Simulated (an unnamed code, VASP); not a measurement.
# Cross-check of PbI2 between VASP and the unnamed code

Wanted: the spread between two codes on one cell, functional and k mesh. The cell is taken from a series of runs on this material, whose earlier steps may have relaxed, scaled, displaced or heated it; both programs get it as it stands.

Program: the unnamed code. Level of theory: plane waves, with VASP 6.6.1 beside it; PBEsol. Results are calculated unless marked as measured.

### Step 1. The structure

The structure is trigonal, space group P-3m1 (No. 164). Conventional cell: a = 4.555 Å, b = 4.555 Å, c = 6.977 Å, α = 90.00°, β = 90.00°, γ = 120.00°. Nearest to Pb lie 6 I at 3.21 Å. Nearest to I lie 3 Pb at 3.21 Å. Farther neighbours and most contacts between anions are not listed.

### Step 2. VASP: relaxation of cell and atoms, PBEsol

The relaxed volume is the usual yardstick between codes: in a stiff, nearly cubic crystal its relative difference is about their pressure difference at one cell divided by the bulk modulus.

Lines of VASP's logs that name or quote its potential files are left out.

The input, INCAR:

```
SYSTEM = PbI2
PREC = Accurate
ENCUT = 600
EDIFF = 1E-6
ISMEAR = 0
SIGMA = 0.02
LREAL = .False.
LASPH = .True.
NELM = 100
ALGO = Normal
ISIF = 3
LWAVE = .False.
LCHARG = .False.
GGA = PS
IBRION = 2
NSW = 100
EDIFFG = -0.005
```

The input, POSCAR:

```
PbI2
1.0
    4.5550000000      0.0000000000      0.0000000000
   -2.2775000000      3.9447457142      0.0000000000
    0.0000000000      0.0000000000      6.9770000000
Pb I
1 2
Direct
    0.0000000000      0.0000000000      0.0000000000
    0.3333333333      0.6666666667      0.2650000000
    0.6666666667      0.3333333333      0.7350000000
```

The input, KPOINTS:

```
Automatic mesh
0
Gamma
  6 6 4
  0 0 0
```

Potentials, in the order of the species: Pb_d and I (PBE family, release 64).

The run is started by

```
$ mpirun -np 1 vasp_std > vasp.out
```

Numbers of over 12 decimals in the logs are rounded to 6 here.

The log of the run:

```text
[banner, memory and clock lines left out]
POSCAR found type information on POSCAR PbI
 POSCAR found :  2 types and       3 ions
|                                                                             |
|                                                                             |
|     You enforced a specific xc type in the INCAR file but a different       |
|     [... a line on the potential file left out ...]
|     I HOPE YOU KNOW WHAT YOU ARE DOING!                                     |
|                                                                             |

 LDA part: xc-table for (Slater+PW92), standard interpolation
 POSCAR, INCAR and KPOINTS ok, starting setup
 FFT: planning ... GRIDC
 FFT: planning ... GRID_SOFT
 FFT: planning ... GRID
 WAVECAR not read
 entering main loop
N       E                     dE             d eps       ncg     rms          rms(c)
DAV:   1     0.243951685909E+03    0.24395E+03   -0.12910E+04   864   0.154E+03
DAV:   2     0.129997315130E+02   -0.23095E+03   -0.22581E+03   998   0.345E+02
DAV:   3    -0.873965072414E+01   -0.21739E+02   -0.21604E+02  1142   0.112E+02
DAV:   4    -0.948270314478E+01   -0.74305E+00   -0.73995E+00  1154   0.246E+01
DAV:   5    -0.949723069808E+01   -0.14528E-01   -0.14524E-01  1100   0.293E+00    0.372E+00
DAV:   6    -0.934354812808E+01    0.15368E+00   -0.38610E-01  1094   0.486E+00    0.244E+00
DAV:   7    -0.933702830961E+01    0.65198E-02   -0.15581E-01  1056   0.220E+00    0.932E-01
DAV:   8    -0.933704116711E+01   -0.12857E-04   -0.20853E-02   946   0.139E+00    0.217E-01
DAV:   9    -0.933712964033E+01   -0.88473E-04   -0.21099E-03   946   0.381E-01    0.853E-02
DAV:  10    -0.933718562411E+01   -0.55984E-04   -0.23260E-04   904   0.134E-01    0.235E-02
DAV:  11    -0.933719333157E+01   -0.77075E-05   -0.29165E-05  1056   0.347E-02    0.118E-02
DAV:  12    -0.933719338588E+01   -0.54310E-07   -0.68201E-06   966   0.183E-02
   1 F= -.93371934E+01 E0= -.93371934E+01  d E =-.933719E+01
[... from here on, the cycles between the ionic steps are left out ...]
   2 F= -.93373709E+01 E0= -.93373709E+01  d E =-.177546E-03
   3 F= -.93373944E+01 E0= -.93373944E+01  d E =-.201032E-03
   4 F= -.93375283E+01 E0= -.93375283E+01  d E =-.133918E-03
   5 F= -.93376081E+01 E0= -.93376081E+01  d E =-.213732E-03
   6 F= -.93376919E+01 E0= -.93376919E+01  d E =-.297491E-03
   7 F= -.93376971E+01 E0= -.93376971E+01  d E =-.302720E-03
   8 F= -.93377207E+01 E0= -.93377207E+01  d E =-.235619E-04
   9 F= -.93377213E+01 E0= -.93377213E+01  d E =-.241648E-04
  10 F= -.93377209E+01 E0= -.93377209E+01  d E =-.237445E-04
  11 F= -.93377515E+01 E0= -.93377515E+01  d E =-.305945E-04
       N       E                     dE             d eps       ncg     rms          rms(c)
DAV:   1    -0.933885562521E+01   -0.11036E-02   -0.10822E-01   900   0.289E+00    0.188E-01
DAV:   2    -0.933817361383E+01    0.68201E-03   -0.46226E-03   940   0.719E-01    0.923E-02
DAV:   3    -0.933782628437E+01    0.34733E-03   -0.81023E-04   978   0.375E-01    0.389E-02
DAV:   4    -0.933779986209E+01    0.26422E-04   -0.87263E-05  1226   0.913E-02    0.179E-02
DAV:   5    -0.933779712536E+01    0.27367E-05   -0.97749E-06  1142   0.393E-02    0.701E-03
DAV:   6    -0.933779744923E+01   -0.32387E-06   -0.12313E-06   482   0.964E-03
  12 F= -.93377974E+01 E0= -.93377974E+01  d E =-.765674E-04
[... lines that VASP prints between these steps are left out, but for these:]
 ZBRENT: increasing intervall
 ZBRENT: extrapolating
 ZBRENT: increasing intervall
 ZBRENT: can't locate minimum, use default step
 reached required accuracy - stopping structural energy minimisation
```

From OUTCAR (step 2):

```text
 ion  position               nearest neighbor table
   1  0.000  0.000  0.000-   2 3.21   3 3.21   2 3.21   3 3.21   3 3.21   2 3.21
   2  0.333  0.667  0.265-   1 3.21   1 3.21   1 3.21
   3  0.667  0.333  0.735-   1 3.21   1 3.21   1 3.21

----------------------------------------------------------------------------------------

  volume of cell :     125.3649

  direct lattice vectors                    reciprocal lattice vectors
     4.555000000  0.000000000  0.000000000     0.219538968  0.126750882  0.000000000
    -2.277500000  3.944745714  0.000000000     0.000000000  0.253501765  0.000000000
     0.000000000  0.000000000  6.977000000     0.000000000  0.000000000  0.143328078

 Following reciprocal coordinates:
            Coordinates               Weight
  0.000000  0.000000  0.000000      1.000000
  0.166667 -0.000000  0.000000      6.000000
  0.333333 -0.000000  0.000000      6.000000
  0.500000 -0.000000  0.000000      3.000000
  0.166667  0.166667  0.000000      6.000000
  0.333333  0.166667  0.000000     12.000000
  0.333333  0.333333  0.000000      2.000000
  0.000000  0.000000  0.250000      2.000000
  0.166667 -0.000000  0.250000      6.000000
  0.000000  0.166667  0.250000      6.000000
  0.333333 -0.000000  0.250000      6.000000
  0.000000  0.333333  0.250000      6.000000
  0.500000 -0.000000  0.250000      6.000000
  0.166667  0.166667  0.250000     12.000000
  0.333333  0.166667  0.250000     12.000000
 -0.166667  0.500000  0.250000     12.000000
  0.333333  0.333333  0.250000      4.000000
  0.000000  0.000000  0.500000      1.000000
  0.166667 -0.000000  0.500000      6.000000
  0.333333 -0.000000  0.500000      6.000000
  0.500000 -0.000000  0.500000      3.000000
  0.166667  0.166667  0.500000      6.000000
  0.333333  0.166667  0.500000     12.000000
  0.333333  0.333333  0.500000      2.000000
[...]
17       6.5642      0.00000
     18       7.7984      0.00000

 k-point    14 :       0.1667    0.1667    0.2500
  band No.  band energies     occupation
      1     -13.5552      2.00000
      2     -13.5292      2.00000
      3     -13.5106      2.00000
      4     -13.5088      2.00000
      5     -13.5000      2.00000
      6      -9.3441      2.00000
      7      -8.9363      2.00000
      8      -4.6718      2.00000
      9      -0.1011      2.00000
     10       0.3169      2.00000
     11       0.8171      2.00000
     12       1.1917      2.00000
     13       1.7472      2.00000
     14       2.2439      2.00000
     15       5.7196      0.00000
     16       5.9960      0.00000
     17       6.5191      0.00000
     18       8.4677      0.00000

 k-point    15 :       0.3333    0.1667    0.2500
  band No.  band energies     occupation
      1     -13.5667      2.00000
      2     -13.5328      2.00000
      3     -13.5123      2.00000
      4     -13.5019      2.00000
      5     -13.4966      2.00000
      6      -9.0656      2.00000
      7      -8.8749      2.00000
      8      -4.9256      2.00000
      9      -0.6423      2.00000
     10       0.1323      2.00000
     11       0.3256      2.00000
     12       1.1193      2.00000
     13       1.5947      2.00000
     14       2.1848      2.00000
     15       5.7145      0.00000
     16       6.3397      0.00000
     17       6.6114      0.00000
     18       8.1593      0.00000

 k-point    16 :      -0.1667    0.5000    0.2500
  band No.  band energies     occupation
      1     -13.5667      2.00000
      2     -13.5328      2.00000
      3     -13.5123      2.00000
      4     -13.5019      2.00000
      5     -13.4966      2.00000
      6      -9.0683      2.00000
      7      -8.8708      2.00000
      8      -4.9395      2.00000
      9      -0.4186      2.00000
     10      -0.1267      2.00000
     11       0.5574      2.00000
     12       0.9903      2.00000
     13       1.5101      2.00000
     14       2.0752      2.00000
     15       5.8739      0.00000
     16       6.3061      0.00000
     17       6.8565      0.00000
     18       8.4062      0.00000

------------------------ aborting loop because EDIFF is reached ----------------------------------------

  FORCE on cell =-STRESS in cart. coord.  units (eV):
  Direction    XX          YY          ZZ          XY          YZ          ZX
  --------------------------------------------------------------------------------------
  augment    48.26668    48.26671    48.47242     0.00002    -0.00000     0.00000
  -------------------------------------------------------------------------------------
  Total        0.0128436      0.0128436     -0.0112976      0.0000000     -0.0000000      0.0000000
  in kB        0.1632237      0.1632237     -0.1435761      0.0000000     -0.0000000      0.0000000
  external PRESSURE =       0.0609571 kB  Pullay stress =       0.0000000 kB

 VOLUME and BASIS-vectors are now :
 -----------------------------------------------------------------------------
  energy-cutoff  :      600.00
  volume of cell :      126.07
      direct lattice vectors                 reciprocal lattice vectors
     4.537868156 -0.000000000 -0.000000000     0.220367795  0.127229406 -0.000000000
    -2.268934078  3.929909102  0.000000000     0.000000000  0.254458812  0.000000000
     0.000000000 -0.000000000  7.069357981    -0.000000000 -0.000000000  0.141455561

 POSITION                                       TOTAL-FORCE (eV/Angst)
 -----------------------------------------------------------------------------------
      0.00000     -0.00000      0.00000         0.000000     -0.000000      0.000000
     -0.00000      2.61994      1.86557        -0.000000      0.000000     -0.004254
      2.26893      1.30997      5.20379         0.000000     -0.000000      0.004254
 -----------------------------------------------------------------------------------
    total drift:                               -0.000000     -0.000000     -0.000000

  FREE ENERGIE OF THE ION-ELECTRON SYSTEM (eV)
  ---------------------------------------------------
  free  energy   TOTEN  =        -9.3377974492 eV

  energy  without entropy=       -9.3377974492  energy(sigma->0) =       -9.33779745

 reached required accuracy - stopping structural energy minimisation

[... 8 further parts left out ...]
```

CONTCAR:

```
PbI2
   1.00000000000000
     4.5378681557205471   -0.0000000000000001   -0.0000000000000000
    -2.2689340778602736    3.9299091018407455    0.0000000000000000
     0.0000000000000000   -0.0000000000000000    7.0693579814499463
  Pb              I
     1     2
Direct
     0.0000000000000000    0.0000000000000000    0.0000000000000000
     0.3333333332999970    0.6666666667000030    0.2638948697715275
     0.6666666667000030    0.3333333332999970    0.7361051302284727
```

### Step 3. The unnamed code: relaxation of cell and atoms, PBEsol

The unnamed code runs on its PAW soft_1 files.

The same cell, functional, mesh and smearing now go to the unnamed code, which takes its cutoff from its data sets.

The input, input.yaml:

```yaml
crystal:
  lattice:
    - [4.555, 0.0, 0.0]
    - [-2.2775, 3.9447457142, 0.0]
    - [0.0, 0.0, 6.977]
  atoms:
    - { symbol: Pb, position: [0.0, 0.0, 0.0] }
    - { symbol: I, position: [0.3333333333, 0.6666666667, 0.265] }
    - { symbol: I, position: [0.6666666667, 0.3333333333, 0.735] }
kpoints:
  mp_grid: { grid: [6, 6, 4] }
hamiltonian:
  xc: pbesol
  pseudopotentials: { kind: paw, paw: { folder: soft_1 }, xc_functional: pbe }
scf:
  occupations: { method: gaussian, width: 0.02 }
output:
  forces: true
  stress: true
  eigenvalues: true
relax:
  adjacent_minimum: "off"
  f_tol: 0.005
  max_steps: 80
  cell: { stress_tol: 0.05 }
```

The run is started by

```
$ dft run input.yaml --threads 4 --pin off --max-ram 8192MiB --backend cpu --events-out ev --progress --plain --runs-dir out
```

The log of the run:

```text
Engine: dft, x86_64-unknown-linux-gnu
Pseudopotentials: kind: paw
Pseudopotential: Pb, paw, valence charge 14, recommended cutoff 420 eV (normal), soft_1/Pb.paw
Pseudopotential: I, paw, valence charge 17, recommended cutoff 420 eV (normal), soft_1/I.paw
Functional definition: PBEsol
  exchange = pbesol_x
  correlation = pbesol_c
Crystal: 3 atoms, lattice volume = 125.365 Å³
Basis set: ecut = 420 eV, 2453 PW (Γ), exchange–correlation on 64×64×96 points (8 copies of the dense FFT grid, shifted against one another)
Bands: 29, of which v1, the nominal top of the filled ones, is band 24 counted from 1 (23 counted from 0)
Symmetry: 12 space group operations
Space group: P-3m1 (ITA 164), of the structure as read, at distance tolerance 5.0e-5 Å
k-points: 24 of 144
Non-local potential: Pb, projectors of the file, l = 0: 2, l = 1: 2, l = 2: 2, l = 3: 1
Non-local potential: I, projectors of the file, l = 0: 2, l = 1: 2, l = 2: 2, l = 3: 1
PAW form: soft (Blöchl's): semilocal exchange-correlation on the pseudo side does not see the compensation charge
PAW frozen core: Pb, regenerated for the run's functional, and the local potential with it (the file was generated under x = pbe(κ = 0.804, μ = 0.219515), c = pbe(β = 0.066725))
PAW frozen core: I, regenerated for the run's functional, and the local potential with it (the file was generated under x = pbe(κ = 0.804, μ = 0.219515), c = pbe(β = 0.066725))
PAW one-centre angular grid: Pb, 590 points (default); XC on 64 Gauss nodes
PAW one-centre angular grid: I, 590 points (default); XC on 64 Gauss nodes
Initial density: superposition of atomic densities (chi_scale 0.1, normalization cell, long waves kept (reshape's long-wave potential 0.06 eV rms))
Initial wavefunctions: pseudopotential atomic-orbital guess
Functional: x = pbesol(κ = 0.804, μ = 0.123457), c = pbesol(β = 0.046)
SCF iter   1: F=—  HF=-26623.819126 eV  |F-HF|=—  |Δ(HF+E_count)|=         —  Δρ=1.20e-2  dr2=2.90e-1  ethr=3.10e-3  ⟨swp⟩=9.0  Hψ=3549  notcnv=0
preconditioner: auto → Resta (q_TF=auto, 2.325 Å⁻¹)  ε∞=2.7  [insulator: Δε(μ)=2.015 eV  Ē_g=13.485 eV  σ=0.020 eV  W_gap=1.00  n_scr=22 (ndim 8)  ℏωp=17.5 eV  f_vac=0.095  D(μ)=0.00/eV (n_scr^D=0)  ε∞_Penn≈2.7]
SCF iter   2: F=—  HF=-26623.764433 eV  |F-HF|=—  |Δ(HF+E_count)|=   5.47e-2  Δρ=5.89e-3  dr2=3.74e-2  ethr=6.04e-4  ⟨swp⟩=3.2  Hψ=1424  notcnv=0  defer=24
SCF iter   3: F=—  HF=-26623.772160 eV  |F-HF|=—  |Δ(HF+E_count)|=   7.73e-3  Δρ=2.52e-3  dr2=7.16e-3  ethr=7.79e-5  ⟨swp⟩=2.0  Hψ=768  notcnv=0  defer=24
SCF iter   4: F=—  HF=-26623.774624 eV  |F-HF|=—  |Δ(HF+E_count)|=   2.46e-3  Δρ=2.71e-4  dr2=9.94e-5  ethr=1.49e-5  ⟨swp⟩=2.0  Hψ=983  notcnv=0  defer=24
SCF iter   5: F=—  HF=-26623.774759 eV  |F-HF|=—  |Δ(HF+E_count)|=   1.35e-4  Δρ=9.19e-5  dr2=1.54e-5  ethr=2.07e-7  ⟨swp⟩=3.0  Hψ=1301  notcnv=0  defer=24
SCF iter   6: F=—  HF=-26623.774776 eV  |F-HF|=—  |Δ(HF+E_count)|=   1.68e-5  Δρ=2.14e-5  dr2=9.79e-7  ethr=3.21e-8  ⟨swp⟩=3.0  Hψ=1249  notcnv=0  defer=24
SCF iter   7: F=-26623.774778 eV  HF=-26623.774778 eV  |F-HF|=1.90e-7  |Δ(HF+E_count)|=   2.21e-6  Δρ=6.28e-6  dr2=9.01e-8  ethr=2.08e-10  ⟨swp⟩=13.9  Hψ=3916  notcnv=0
SCF 1 converged in 7 iterations: F = -26623.774778 eV  dr2 = 9.01e-8
  greatest PAW one-centre occupation: 0.999 electrons in one spin orbital (limit 2), on the I atom at site 2 (counted from 0), in its partial waves of l = 2
relax step   1: F+E_penalty+E_count = -26623.77477847 eV  Δ(F+E_penalty+E_count) = +0.000e0 eV  max|allowed force component| = 9.389e-3 eV/Å  Δτ_max = 0.0000 Å  P = +0.057 GPa  Ω = 125.365 Å³  (7 SCF iters, dr2 threshold 1.00e-7 eV, accepted)
[...]
relax step   2: F+E_penalty+E_count = -26623.77502891 eV  Δ(F+E_penalty+E_count) = -2.504e-4 eV  max|allowed force component| = 3.271e-4 eV/Å  Δτ_max = 0.0014 Å  P = +0.012 GPa  Ω = 125.654 Å³  energy of the carried Pulay correction = -3.207e-5 eV  (4 SCF iters, dr2 threshold 5.60e-8 eV, accepted)
[...]
relax step   3: F+E_penalty+E_count = -26623.77526134 eV  Δ(F+E_penalty+E_count) = -2.324e-4 eV  max|allowed force component| = 2.490e-3 eV/Å  Δτ_max = 0.0093 Å  P = -0.021 GPa  Ω = 126.362 Å³  energy of the carried Pulay correction = -1.100e-4 eV  (5 SCF iters, dr2 threshold 1.53e-8 eV, accepted)
[...]
relax step   4: F+E_penalty+E_count = -26623.77536687 eV  Δ(F+E_penalty+E_count) = -1.055e-4 eV  max|allowed force component| = 2.504e-3 eV/Å  Δτ_max = 0.0000 Å  P = -0.022 GPa  Ω = 126.362 Å³  stress off target by 2.95e-2 GPa  SCF on the basis re-selected at this cell (its energy is not comparable with the rows above)  (7 SCF iters)
basis re-selected at this cell: Δ(F+E_penalty+E_count) = -1.055e-4 eV, ΔP = -0.000 GPa vs the last step (what re-selecting the basis moved, of the pressure what is left beyond the Pulay correction that the steps carried, after the strain that the cell walked since its last selection, with what the two solves' SCF thresholds leave and, on support functions, any second-order correction that the steps lacked; it is no m [...]
SCF converged after 7 iterations
Free energy (F): -26623.775367 eV
Harris-Foulkes:  -26623.775367 eV  (|F-HF|=7.28e-12)
Internal energy: -26623.775367 eV  (E = F + TS)
E sigma→0 (E₀):  -26623.775367 eV
Fermi energy:    6.106302 eV
--- Per-component energies (eV) ---
  E_band       = -874.987951
  E_kinetic    = 609.895502
  E_local      = -5856.234142  (includes V_loc(G=0)·N_el)
  E_nonlocal   = 541.687884
  E_hartree    = 2555.845024
  E_xc         = -419.097003
  E_vxc        = -360.217856  (∫ρ·V_xc dr)
  E_paw        = -19646.627830  (= ΣΔE_a)
  E_vpaw       = -921.804398  (= ΣTr[D̂ρ^β])
  E_aug_tail   = -0.004962  (compensation charges beyond the density's cutoff)
  E_ewald      = -4410.126282
  E_core_change = 0.886442  (= ΣΔE_core)
  E_smearing   = -0.000000  (= −TS)
  E_closure    = 0.000000  (closes the sum)
  Σ components = -26623.775367   (vs F -26623.775367, Δ=0.00e0)
--- Forces (eV/Å), atoms counted from 1 ---
  atom   1  Pb     0.00000000    -0.00000000     0.00000000
  atom   2  I     -0.00000000    -0.00000000    -0.00250426
  atom   3  I      0.00000000     0.00000000     0.00250426
  max |Σ_I F_I| component: 9.25e-18 eV/Å
--- Stress (GPa, compression-positive) ---
       -0.029499       0.000000       0.000000
        0.000000      -0.029499       0.000000
        0.000000       0.000000      -0.005648
  P = ⅓ Tr σ = -0.0215 GPa (-0.215 kbar)
--- Band table (eV; the first three rows and the last of 24) ---
  k-point 0: bands = [... 20 lower, 4.0351, 4.1417, 4.1417, 4.2865, 7.4344, 8.3638, 8.3638, 11.2551, ... 1 higher]
  k-point 1: bands = [... 20 lower, 3.9555, 4.2409, 4.2409, 4.7558, 7.3113, 8.2767, 8.2767, 11.4174, ... 1 higher]
  k-point 2: bands = [... 20 lower, 3.9123, 4.3043, 4.3043, 5.0287, 7.1839, 8.1930, 8.1930, 11.3576, ... 1 higher]
  k-point 23: bands = [... 20 lower, 2.3617, 4.2416, 4.2416, 4.9302, 8.3383, 8.3383, 9.1803, 11.9917, ... 1 higher]
--- Relaxed structure (3 steps of the walk, 3 accepted, 1 SCFs on fresh bases) ---
  F+E_penalty+E_count = -26623.77536687 eV   max|allowed force component| = 2.504e-3 eV/Å   (the final SCF, on the basis selected at the relaxed cell)
  cell:  # Å, volume = 126.3620 Å³
    - [4.546872, 0, 0]
    - [-2.273436, 3.937707, 0]
    - [0, 0, 7.057654]
  atoms:
    - { symbol: Pb, position: [0, 0, 0] }
    - { symbol: I, position: [0.333333, 0.666667, 0.263470] }
    - { symbol: I, position: [0.666667, 0.333333, 0.736530] }
```

The job ended after 19 s (4 threads of Intel Xeon at 2.50GHz (Skylake/Cascade Lake), shared host; peak memory 0.49 GiB).

Reading the cycles: dr2 is the Hartree energy of the density residual (eV), the measure of convergence; HF is the Harris–Foulkes estimate of the energy, which meets the free energy F at convergence.

### Step 4. Comparison

Known differences besides the potentials themselves: the data sets hold 48 valence electrons in the unnamed code (on its PAW soft_1 files) and 28 in VASP; the cutoff is 420 eV in the unnamed code and 600 eV in VASP; the unnamed code makes its cores anew for this functional, VASP keeps those of its PBE data sets; the unnamed code adds a Pulay correction to the stress that steers its cell, VASP none. Total energies have different zeros and are not compared.

The two programs side by side:

| quantity | unnamed code | VASP | difference |
| --- | --- | --- | --- |
| volume (Å³) | 126.36 | 126.07 | +0.23 % |
| edge a after relaxation, in the typed setting (Å) | 4.547 | 4.538 | +0.20 % |
| edge c after relaxation, in the typed setting (Å) | 7.058 | 7.069 | -0.17 % |

### Step 5. What came out

* difference in volume (relaxation of cell and atoms, PBEsol): 0.23 %

In words: The difference in volume is 0.23 % (relaxation of cell and atoms, PBEsol), within the 1.2 % picked in this series as the mark of a large difference, as far as the stopping tolerances let one tell. The data sets hold unlike numbers of valence electrons (48 in the unnamed code and 28 in VASP), so part of the differences may come from the potentials. Such differences can come from data sets, numerical settings and the points named under the comparisons, not from the functional's error against experiment.

[Lines on the potential files, build, host, timing and source positions are cut from VASP's logs without a mark.]

[Logs are printed without paths, hosts, clocks, repeated set-up lines and the standing remarks that a program may print on its own settings, such as how far it seeks lower states.]

[Hosts, paths, dates, database ids (printed as entryN), source tags and the programs' standing remarks are cut or masked in the printed files.]

[VASP runs that did not converge can be left out without a line of their own.]
